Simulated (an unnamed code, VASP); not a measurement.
# CuTe in two plane-wave programs

Wanted: the spread between two codes on one cell, functional and k mesh.

Method: plane waves, with VASP 6.6.1 beside it; single point at PBEsol, in the unnamed code.

**1. Starting point**

The structure is orthorhombic, space group Pmmn (No. 59). The conventional cell has a = 3.155 Å, b = 4.092 Å, c = 6.956 Å, α = 90.00°, β = 90.00°, γ = 90.00°. Te has 4 Cu at 2.60 to 2.76 Å and 2 Te at 3.15 Å nearest. Nearest to Cu lie 4 Te at 2.60 to 2.76 Å and 4 Cu at 2.67 Å. Farther neighbours and most contacts between anions are not listed.

**2. VASP: single point, PBEsol**

A single point gives forces, pressure and levels at one fixed geometry, so differences don't come from the geometry; what else differs is listed under the comparison.

Lines of VASP's logs that name or quote its potential files are left out.

INCAR

```
SYSTEM = CuTe
PREC = Accurate
ENCUT = 400
EDIFF = 1E-05
NELM = 100
ISMEAR = 0
SIGMA = 0.05
LREAL = .FALSE.
ALGO = Normal
GGA = PS
NBANDS = 25
ISPIN = 2
MAGMOM = 0 0 0.6 -0.6
LASPH = .TRUE.
LMAXMIX = 4
LORBIT = 11
LWAVE = .FALSE.
LCHARG = .FALSE.
KPAR = 8
```

POSCAR

```
CuTe
1.0
    3.1550000000      0.0000000000      0.0000000000
    0.0000000000      4.0920000000      0.0000000000
    0.0000000000      0.0000000000      6.9560000000
Te Cu
2 2
Direct
    0.5000000000      0.5000000000      0.7787000000
    0.0000000000      0.0000000000      0.2213000000
    0.5000000000      0.0000000000      0.5473000000
    0.0000000000      0.5000000000      0.4527000000
```

KPOINTS

```
Automatic mesh
0
Gamma
8 6 4
0 0 0
```

Potentials, in the order of the species: Te and Cu (PBE family, release 64).

The run is started by

```
> mpirun -np 8 vasp_std
```

Numbers of over 12 decimals in the logs are rounded to 6 here.

The program printed:

```text
[banner, memory and clock lines left out]
running    8 mpi-ranks, on    1 nodes
 distrk:  each k-point on    1 cores,    8 groups
 distr:  one band on    1 cores,    1 groups

 POSCAR found type information on POSCAR TeCu
 POSCAR found :  2 types and       4 ions
|                                                                             |
|           W    W    AA    RRRRR   N    N  II  N    N   GGGG   !!!           |
|           W    W   A  A   R    R  NN   N  II  NN   N  G    G  !!!           |
|           W    W  A    A  R    R  N N  N  II  N N  N  G       !!!           |
|           W WW W  AAAAAA  RRRRR   N  N N  II  N  N N  G  GGG   !            |
|           WW  WW  A    A  R   R   N   NN  II  N   NN  G    G                |
|           W    W  A    A  R    R  N    N  II  N    N   GGGG   !!!           |
|                                                                             |
|     For optimal performance we recommend to set                             |
|       NCORE = 2 up to number-of-cores-per-socket                            |
|     NCORE specifies how many cores store one orbital (NPAR=cpu/NCORE).      |
|     This setting can greatly improve the performance of VASP for DFT.       |
|     The default, NCORE=1 might be grossly inefficient on modern             |
|     multi-core architectures or massively parallel machines. Do your        |
|     Unfortunately you need to use the default for GW and RPA                |
|     calculations (for HF NCORE is supported but not extensively tested      |
|     yet).                                                                   |
|                                                                             |

|                                                                             |
|               ----> ADVICE to this user running VASP <----                  |
|                                                                             |
|     You enforced a specific xc type in the INCAR file but a different       |
|     [... a line on the potential file left out ...]
|     I HOPE YOU KNOW WHAT YOU ARE DOING!                                     |
|                                                                             |

 LDA part: xc-table for (Slater+PW92), standard interpolation
 POSCAR, INCAR and KPOINTS ok, starting setup
 FFT: planning ... GRIDC
 FFT: planning ... GRID_SOFT
 FFT: planning ... GRID
 WAVECAR not read
 entering main loop
       N       E                     dE             d eps       ncg     rms          rms(c)
DAV:   1     0.212882742719E+03    0.21288E+03   -0.11973E+04  6000   0.127E+03
DAV:   2    -0.267782085544E+01   -0.21556E+03   -0.20350E+03  6027   0.279E+02
DAV:   3    -0.171166529443E+02   -0.14439E+02   -0.13878E+02  7892   0.946E+01
DAV:   4    -0.176758815034E+02   -0.55923E+00   -0.55784E+00  8078   0.163E+01
DAV:   5    -0.176937708885E+02   -0.17889E-01   -0.17887E-01  9000   0.295E+00    0.166E+01
DAV:   6    -0.185918515700E+02   -0.89808E+00   -0.31001E+01  7318   0.144E+02    0.121E+01
DAV:   7    -0.159162045272E+02    0.26756E+01   -0.85815E+00  7594   0.815E+01    0.371E+00
DAV:   8    -0.159560167880E+02   -0.39812E-01   -0.12065E+00  9566   0.212E+01    0.226E+00
DAV:   9    -0.159138066580E+02    0.42210E-01   -0.30803E-01  8486   0.134E+01    0.161E+00
DAV:  10    -0.159207081691E+02   -0.69015E-02   -0.38366E-02  7510   0.566E+00    0.116E+00
DAV:  11    -0.159187468537E+02    0.19613E-02   -0.33415E-03  9306   0.784E-01    0.689E-01
DAV:  12    -0.159136702500E+02    0.50766E-02   -0.16176E-02  7979   0.387E+00    0.322E-01
DAV:  13    -0.159139163411E+02   -0.24609E-03   -0.30504E-03  7243   0.424E-01    0.184E-01
DAV:  14    -0.159139268875E+02   -0.10546E-04   -0.59375E-05  6836   0.585E-02    0.199E-01
DAV:  15    -0.159139093206E+02    0.17567E-04   -0.75561E-06  4402   0.254E-02    0.147E-01
DAV:  16    -0.159138889616E+02    0.20359E-04   -0.11930E-04  8838   0.141E-01    0.949E-02
DAV:  17    -0.159138881094E+02    0.85222E-06   -0.78173E-06  3680   0.399E-02
   1 F= -.15913888E+02 E0= -.15912708E+02  d E =-.235998E-02  mag=    -0.0000
```

From OUTCAR (step 2):

```text
ion  position               nearest neighbor table
   1  0.500  0.500  0.779-   3 2.60   3 2.60   4 2.76   4 2.76
   2  0.000  0.000  0.221-   4 2.60   4 2.60   3 2.76   3 2.76
   3  0.500  0.000  0.547-   1 2.60   1 2.60   4 2.67   4 2.67   4 2.67   4 2.67   2 2.76   2 2.76

  LATTYP: Found a simple orthorhombic cell.
 ALAT       =     3.1550000000
 B/A-ratio  =     1.2969889065
 C/A-ratio  =     2.2047543582

 Subroutine GETGRP returns: Found  8 space group operations
 (whereof  4 operations were pure point group operations)

The static configuration has the point symmetry C_2v.
 The point group associated with its full space group is D_2h.

 Found     60 irreducible k-points:

   k-points           NKPTS =     60   k-points in BZ     NKDIM =     60   number of bands    NBANDS=     25

   dimension x,y,z NGX =    24 NGY =   28 NGZ =   48
   dimension x,y,z NGXF=    48 NGYF=   56 NGZF=   96

   ENCUT  =  400.0 eV  29.40 Ry    5.42 a.u.   5.15  6.67 11.34*2*pi/ulx,y,z

   NELECT =      34.0000    total number of electrons

 k-points in reciprocal lattice and weights: Automatic mesh
   0.00000000  0.00000000  0.00000000       0.005
   0.12500000  0.00000000  0.00000000       0.010
   0.25000000  0.00000000  0.00000000       0.010
   0.37500000  0.00000000  0.00000000       0.010
   0.50000000  0.00000000  0.00000000       0.005
   0.00000000  0.16666667  0.00000000       0.010
   0.12500000  0.16666667  0.00000000       0.021
   0.25000000  0.16666667  0.00000000       0.021
   0.37500000  0.16666667  0.00000000       0.021
[...]
0.37500000  0.50000000  0.50000000       0.010
   0.50000000  0.50000000  0.50000000       0.005

 average (electrostatic) potential at core
       1 -88.1442       2 -88.1442       3 -64.5837       4 -64.5837

 E-fermi :   6.3337

 spin component 1
 k-point     1 :       0.0000    0.0000    0.0000
  band No.  band energies     occupation
    ...
     11       3.8884      1.00000
     12       4.0737      1.00000
     13       4.1325      1.00000
     14       4.5612      1.00000
     15       5.4376      1.00000
     16       6.6379      0.00000
     17       7.8948      0.00000
     18       8.2034      0.00000
     19       8.8324      0.00000
     20       9.5981      0.00000
    ...

 k-point     2 :       0.1250    0.0000    0.0000
  band No.  band energies     occupation
    ...
     11       3.8543      1.00000
     12       3.8804      1.00000
     13       4.1276      1.00000
     14       4.8603      1.00000
     15       5.6366      1.00000
     16       6.5985      0.00000
     17       6.7315      0.00000
     18       7.6713      0.00000
     19       8.2590      0.00000
     20       8.9853      0.00000
    ...

 k-point     3 :       0.2500    0.0000    0.0000
  band No.  band energies     occupation
    ...
     13       4.2191      1.00000
     14       4.6001      1.00000
     15       5.4256      1.00000
     16       5.5043      1.00000
     17       6.1224      1.00000
     18       6.9650      0.00000
     19       8.6871      0.00000
     20       9.3862      0.00000
     21      10.5460      0.00000
     22      11.2206      0.00000
    ...

 k-point     4 :       0.3750    0.0000    0.0000
  band No.  band energies     occupation
    ...
     13       4.1141      1.00000
     14       4.2270      1.00000
     15       4.5710      1.00000
     16       6.0545      1.00000
     17       6.1706      1.00000
     18       7.1343      0.00000
     19       9.1259      0.00000
     20       9.4593      0.00000
     21      10.3974      0.00000
     22      11.9763      0.00000
    ...

 k-point     5 :       0.5000    0.0000    0.0000
  band No.  band energies     occupation
    ...
     12       3.9251      1.00000
     13       4.0833      1.00000
     14       4.0833      1.00000
     15       5.0597      1.00000
     16       5.0597      1.00000
     17       6.8732      0.00000
     18       6.8732      0.00000
     19       9.5860      0.00000
     20       9.5860      0.00000
     21      11.4823      0.00000
    ...

 k-point     6 :       0.0000    0.1667    0.0000
  band No.  band energies     occupation
    ...
     12       3.8122      1.00000
     13       3.9963      1.00000
     14       4.4775      1.00000
     15       5.2251      1.00000
     16       5.4813      1.00000
     17       8.4048      0.00000
     18       9.0427      0.00000
     19       9.3919      0.00000
     20       9.6022      0.00000
     21      10.7305      0.00000
    ...

  Total       -1.7483934     -1.8362480     -1.2741410      0.0000000      0.0000000      0.0000000
  in kB      -31.1928588    -32.7602617    -22.7317837      0.0000000      0.0000000      0.0000000
  external PRESSURE =     -28.8949681 kB  Pullay stress =       0.0000000 kB

  energy-cutoff  :      400.00
  volume of cell :       89.80
      direct lattice vectors                 reciprocal lattice vectors
     3.155000000  0.000000000  0.000000000     0.316957211  0.000000000  0.000000000
     0.000000000  4.092000000  0.000000000     0.000000000  0.244379277  0.000000000
     0.000000000  0.000000000  6.956000000     0.000000000  0.000000000  0.143760782

 POSITION                                       TOTAL-FORCE (eV/Angst)
 -----------------------------------------------------------------------------------
      1.57750      2.04600      5.41664         0.000000      0.000000     -0.252413
      0.00000      0.00000      1.53936         0.000000      0.000000      0.252413
      1.57750      0.00000      3.80702         0.000000      0.000000     -0.118595
      0.00000      2.04600      3.14898         0.000000      0.000000      0.118595
 -----------------------------------------------------------------------------------
    total drift:                                0.000000      0.000000     -0.000000

  FREE ENERGIE OF THE ION-ELECTRON SYSTEM (eV)
  ---------------------------------------------------
  free  energy   TOTEN  =       -15.9138881094 eV

  energy  without entropy=      -15.9115281339  energy(sigma->0) =      -15.91270812

 total charge
# of ion       s       p       d       tot
------------------------------------------
    1        1.401   1.872   0.055   3.328
    2        1.401   1.872   0.055   3.328
    3        0.390   0.347   9.216   9.953
    4        0.390   0.347   9.216   9.953
--------------------------------------------------
tot          3.582   4.438  18.542  26.562

 magnetization (x)
# of ion       s       p       d       tot
------------------------------------------
    1        0.000   0.000  -0.000   0.000
    2       -0.000  -0.000   0.000  -0.000
    3       -0.000  -0.000  -0.000  -0.000
    4        0.000   0.000   0.000   0.000
--------------------------------------------------
tot          0.000   0.000   0.000   0.000

[... 1 further part left out ...]
```

The moments of VASP's start collapse, so its state is non-magnetic.

(Part 1 of 2 ends here.)

[Lines on the potential files, build, host, timing and source positions are cut from VASP's logs without a mark.]

[Logs are printed without paths, hosts, clocks, repeated set-up lines and the standing remarks that a program may print on its own settings, such as how far it seeks lower states.]

[Hosts, paths, dates, database ids (printed as entryN), source tags and the programs' standing remarks are cut or masked in the printed files.]
